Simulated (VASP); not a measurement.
LiBe: single point with PBE

The system is LiBe.

```
CELL_PARAMETERS angstrom
2.81115 0.00000 0.00000
0.00000 2.81115 0.00000
0.00000 0.00000 2.81115
ATOMIC_POSITIONS crystal
Li 0.00000 0.00000 0.00000
Be 0.50000 0.50000 0.50000
```

The cell comes from a database or a generator and needn't be the stable form of this composition.

| Quantity | Value |
| --- | --- |
| Program | VASP 6.6.1 |
| Task | single point |
| Functional | PBE |
| Potentials or basis | VASP PAW PBE potentials, release 64 (Li_sv, Be) |
| Cutoff | 520 eV |
| k mesh | 10 × 10 × 10 |
| Occupations | fermi-dirac, width 0.15 eV |
| Spin | no spin polarisation |

| Item | Value |
| --- | --- |
| Band gap on the k mesh | none (metal or under the smearing width) |

Levels at points of the mesh, in eV from the Fermi level:
| k point | band 1 | band 2 | band 3 | band 4 | band 5 | band 6 |
| --- | --- | --- | --- | --- | --- | --- |
| (0.00, 0.00, 0.00) | -44.69 | -6.53 | 6.16 | 6.16 | 6.16 | 10.69 |
| (0.50, 0.00, 0.00) | -44.67 | -3.84 | -2.30 | 8.93 | 8.93 | 12.91 |
| (0.50, 0.50, 0.00) | -44.65 | -1.11 | -1.11 | 1.30 | 6.05 | 10.68 |
| (0.50, 0.50, 0.50) | -44.63 | 2.38 | 2.38 | 2.38 | 4.98 | 4.98 |

It took 10 s on 1 thread of AMD EPYC 7R13 Processor (Zen 3) (shared host), peak memory 0.11 GiB.
